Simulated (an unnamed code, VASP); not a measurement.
# Al3SiP2HO12: VASP beside the unnamed code, part 2 of 2

One calculation is typed for both programs; each brings its own data sets and cutoff. How far apart do they land?  The cell is taken from a series of runs on this material, whose earlier steps may have relaxed or scaled it; both programs get it as it stands.

VASP 6.6.1 and the unnamed code.

So far: The starting structure; the unnamed code: relaxation, PBE with D3(BJ).

## (3) VASP: single point, PBE with D3(BJ)

Level of this step: PBE with D3(BJ); plane waves and PAW (P, Si, Al, H, O) (VASP).

The same cell, functional, mesh and smearing now go to VASP, with its own data sets and cutoff.

Lines of VASP's logs that name or quote its potential files are left out.

INCAR reads:

```
SYSTEM = Al3SiP2HO12
PREC = Accurate
ENCUT = 520
EDIFF = 1E-06
NELM = 120
ISMEAR = -1
SIGMA = 0.05
LREAL = Auto
ALGO = Normal
GGA = PE
IVDW = 12
NBANDS = 124
LORBIT = 11
LWAVE = .FALSE.
LCHARG = .FALSE.
ISIF = 2
LASPH = .TRUE.
GGA_COMPAT = .FALSE.
EFERMI = MIDGAP
```

POSCAR reads:

```
Al3SiP2HO12
1.0
    9.0374000000      0.0000000000      0.0000000000
    0.0000000000      9.0374000000      0.0000000000
    0.0000000000      0.0000000000      9.0374000000
P Si Al H O
4 2 6 2 24
Direct
    0.5052469737      0.9971840352      0.2498459734
    0.7560670104      0.5044119990      0.9992799920
    0.9958099675      0.2500520061      0.4982749463
    0.2532899949      0.4977490207      0.9976880519
    0.5000299865      0.0017939894      0.7549970124
    0.0009429703      0.7491799633      0.4978639874
    0.9956689977      0.4944910040      0.7486060150
    0.0043679598      0.4960289464      0.2534390422
    0.5048709806      0.7554260075      0.0010410074
    0.7523180339      0.0008099675      0.4990769469
    0.5051369863      0.2566510280      0.0079820524
    0.2518920265      0.9995640339      0.5033840485
    0.9813320203      0.7199110364      0.2800460309
    0.2822789740      0.0300760174      0.7162500277
    0.3355590103      0.3630720119      0.0032350012
    0.5014219798      0.1335379645      0.8422319472
    0.6563399872      0.3613909974      0.0078979574
    0.5025060305      0.1353880541      0.1583509638
    0.3489119658      0.6376070551      0.9917399916
    0.5046539934      0.8573220174      0.1583900237
    0.6603779848      0.6453299622      0.0062460442
    0.5055250404      0.8593879877      0.8446289862
    0.1408530108      0.8402479695      0.5017939894
    0.3668989975      0.9991340430      0.6578419678
    0.1385020028      0.1518809613      0.4941269613
    0.3609800385      0.0010690021      0.3486320181
    0.8622890433      0.8466389670      0.5036989621
    0.6332620001      0.0031039901      0.3434349481
    0.8619770067      0.1581059818      0.5035250183
    0.6357890544      0.9954829929      0.6600450351
    0.8462089760      0.5027549959      0.1341960077
    0.0051480514      0.6564239715      0.3603569611
    0.1531750282      0.5025030429      0.1347790294
    0.0017830349      0.3441920243      0.3661920464
    0.8459570230      0.4988819793      0.8648320313
    0.0044969792      0.3437050479      0.6334309647
    0.1574609954      0.5030829663      0.8637539558
    0.0050839843      0.6618320535      0.6333920154
```

KPOINTS reads:

```
Automatic mesh
0
Gamma
1 1 1
0 0 0
```

The projector-augmented-wave data sets are P, Si, Al, H and O (PBE family, release 64).

Launch:

```bash
$ mpirun -np 4 vasp_gam
```

Numbers of over 12 decimals in the logs are rounded to 6 here.

What it wrote:

```text
[banner, memory and clock lines left out]
running    4 mpi-ranks, on    1 nodes
[...]
LDA part: xc-table for (Slater+PW92), standard interpolation
 POSCAR, INCAR and KPOINTS ok, starting setup
[...]
entering main loop
       N       E                     dE             d eps       ncg     rms          rms(c)
DAV:   1     0.231366227701E+04    0.23137E+04   -0.10214E+05   256   0.144E+03
DAV:   2     0.787296467928E+01   -0.23058E+04   -0.22051E+04   376   0.357E+02
DAV:   3    -0.309140281224E+03   -0.31701E+03   -0.31554E+03   288   0.149E+02
DAV:   4    -0.317329576868E+03   -0.81893E+01   -0.81691E+01   304   0.268E+01
[...]
DAV:  15    -0.269700632543E+03   -0.41396E-03   -0.16220E-04   280   0.461E-02    0.178E-02
DAV:  16    -0.269700650110E+03   -0.17567E-04   -0.25050E-05   280   0.194E-02    0.948E-03
DAV:  17    -0.269700649874E+03    0.23565E-06   -0.95520E-06   264   0.115E-02
   1 F= -.27299232E+03 E0= -.27299232E+03  d E =-.176475E-14
```

OUTCAR, selected parts (step 3):

```text
 Edisp (eV)   -3.29167

  Total      38.88713    42.56154    56.31990    -1.48298     3.57230     8.53826
  in kB      84.40845    92.38413   122.24805    -3.21896     7.75405    18.53315
  external pressure =       99.68 kB  Pullay stress =        0.00 kB

 POSITION                                       TOTAL-FORCE (eV/Angst)
 -----------------------------------------------------------------------------------
      4.56612      9.01195      2.25796        -4.898471     -0.068234     -0.241830
      6.83288      4.55857      9.03089        -5.050110     -0.229832      0.512088
      8.99953      2.25982      4.50311         3.010509     -2.385379      1.531086
      2.28908      4.49836      9.01651        -1.650647      5.065343      0.268549
      4.51897      0.01621      6.82321         6.648837     -4.945333      1.423220
      0.00852      6.77064      4.49940        -1.013464      5.904901      4.494455
      8.99826      4.46891      6.76545         1.755839      2.681980     -0.833200
      0.03947      4.48281      2.29043        -0.203278     -2.314000     -2.123165
      4.56272      6.82709      0.00941        -0.730270     -0.584261     -1.501313
      6.79900      0.00732      4.51036        -1.720293     -1.026447      1.920327
      4.56512      2.31946      0.07214        -1.853162     -2.403906     -1.986817
      2.27645      9.03346      4.54928        -1.459204     -1.858544     -3.304725
      8.86869      6.50612      2.53089        -0.370018      1.591589     -1.429580
      2.55107      0.27181      6.47304        -0.424202      0.247061      1.302726
[...]
-----------------------------------------------------------------------------------
    total drift:                               -0.032973     -0.022243     -0.039358

  FREE ENERGIE OF THE ION-ELECTRON SYSTEM (eV)
  ---------------------------------------------------
  free  energy   TOTEN  =      -272.9923175727 eV

  energy  without entropy=     -272.9923175727  energy(sigma->0) =     -272.99231757

[... 3 further parts left out ...]
[key lines of the parts left out:]
E-fermi :   1.1421
```

The run ends at a pressure of 9.97 GPa, with forces up to 13 eV/Å.

## (4) Side by side

Known differences besides the PAW data sets themselves: the cutoff is 420 eV in the unnamed code and 520 eV in VASP (PREC = Accurate, projectors in real space). Total energies have different zeros and are not compared.

Forces on 10 of the 38 atoms, picked by the larger force of the two programs (eV/Å; atoms numbered as in POSCAR):

```
atom         unnamed x, y, z            VASP x, y, z
 Si5    6.642, -5.033, 1.411    6.649, -4.945, 1.423
 Si6    -1.020, 5.982, 4.454    -1.013, 5.905, 4.494
 O15    4.289, -5.766, 0.363    4.143, -5.443, 0.348
 O16   -1.002, 10.686, 7.841   -1.023, 10.665, 7.853
 O23    5.300, 4.069, -0.642    5.368, 4.138, -0.651
 O24   -8.495, 0.259, -4.809   -8.456, 0.253, -4.869
 O28     5.014, 0.000, 3.311    4.745, -0.021, 3.143
 O30    5.305, 0.228, -5.714    5.372, 0.234, -5.795
 O32  -0.167, -4.761, -6.974  -0.155, -4.842, -6.910
 O38   -0.343, -7.718, 7.622   -0.352, -7.783, 7.653
```

The forces differ by 89 meV/Å r.m.s., which is 2.9 % of the r.m.s. force of 3.06 eV/Å (both taken over all components).

## (5) What came out

- r.m.s. force difference (single point, PBE with D3(BJ)): 2.9 % of the r.m.s. force

In words: The r.m.s. force difference is 2.9 % of the r.m.s. force (single point, PBE with D3(BJ)), at about the 3 % picked in this series as the mark of a large difference. 1 further run on this material is not shown. Differences of this kind measure data sets and numerical settings, not the functional's error against experiment.

[Lines on the potential files, build, host, timing and source positions are cut from VASP's logs without a mark.]

[Logs are printed without paths, hosts, clocks, repeated set-up lines and the standing remarks that a program may print on its own settings, such as how far it seeks lower states.]

[Hosts, paths, dates, database ids (printed as entryN), source tags and the programs' standing remarks are cut or masked in the printed files.]
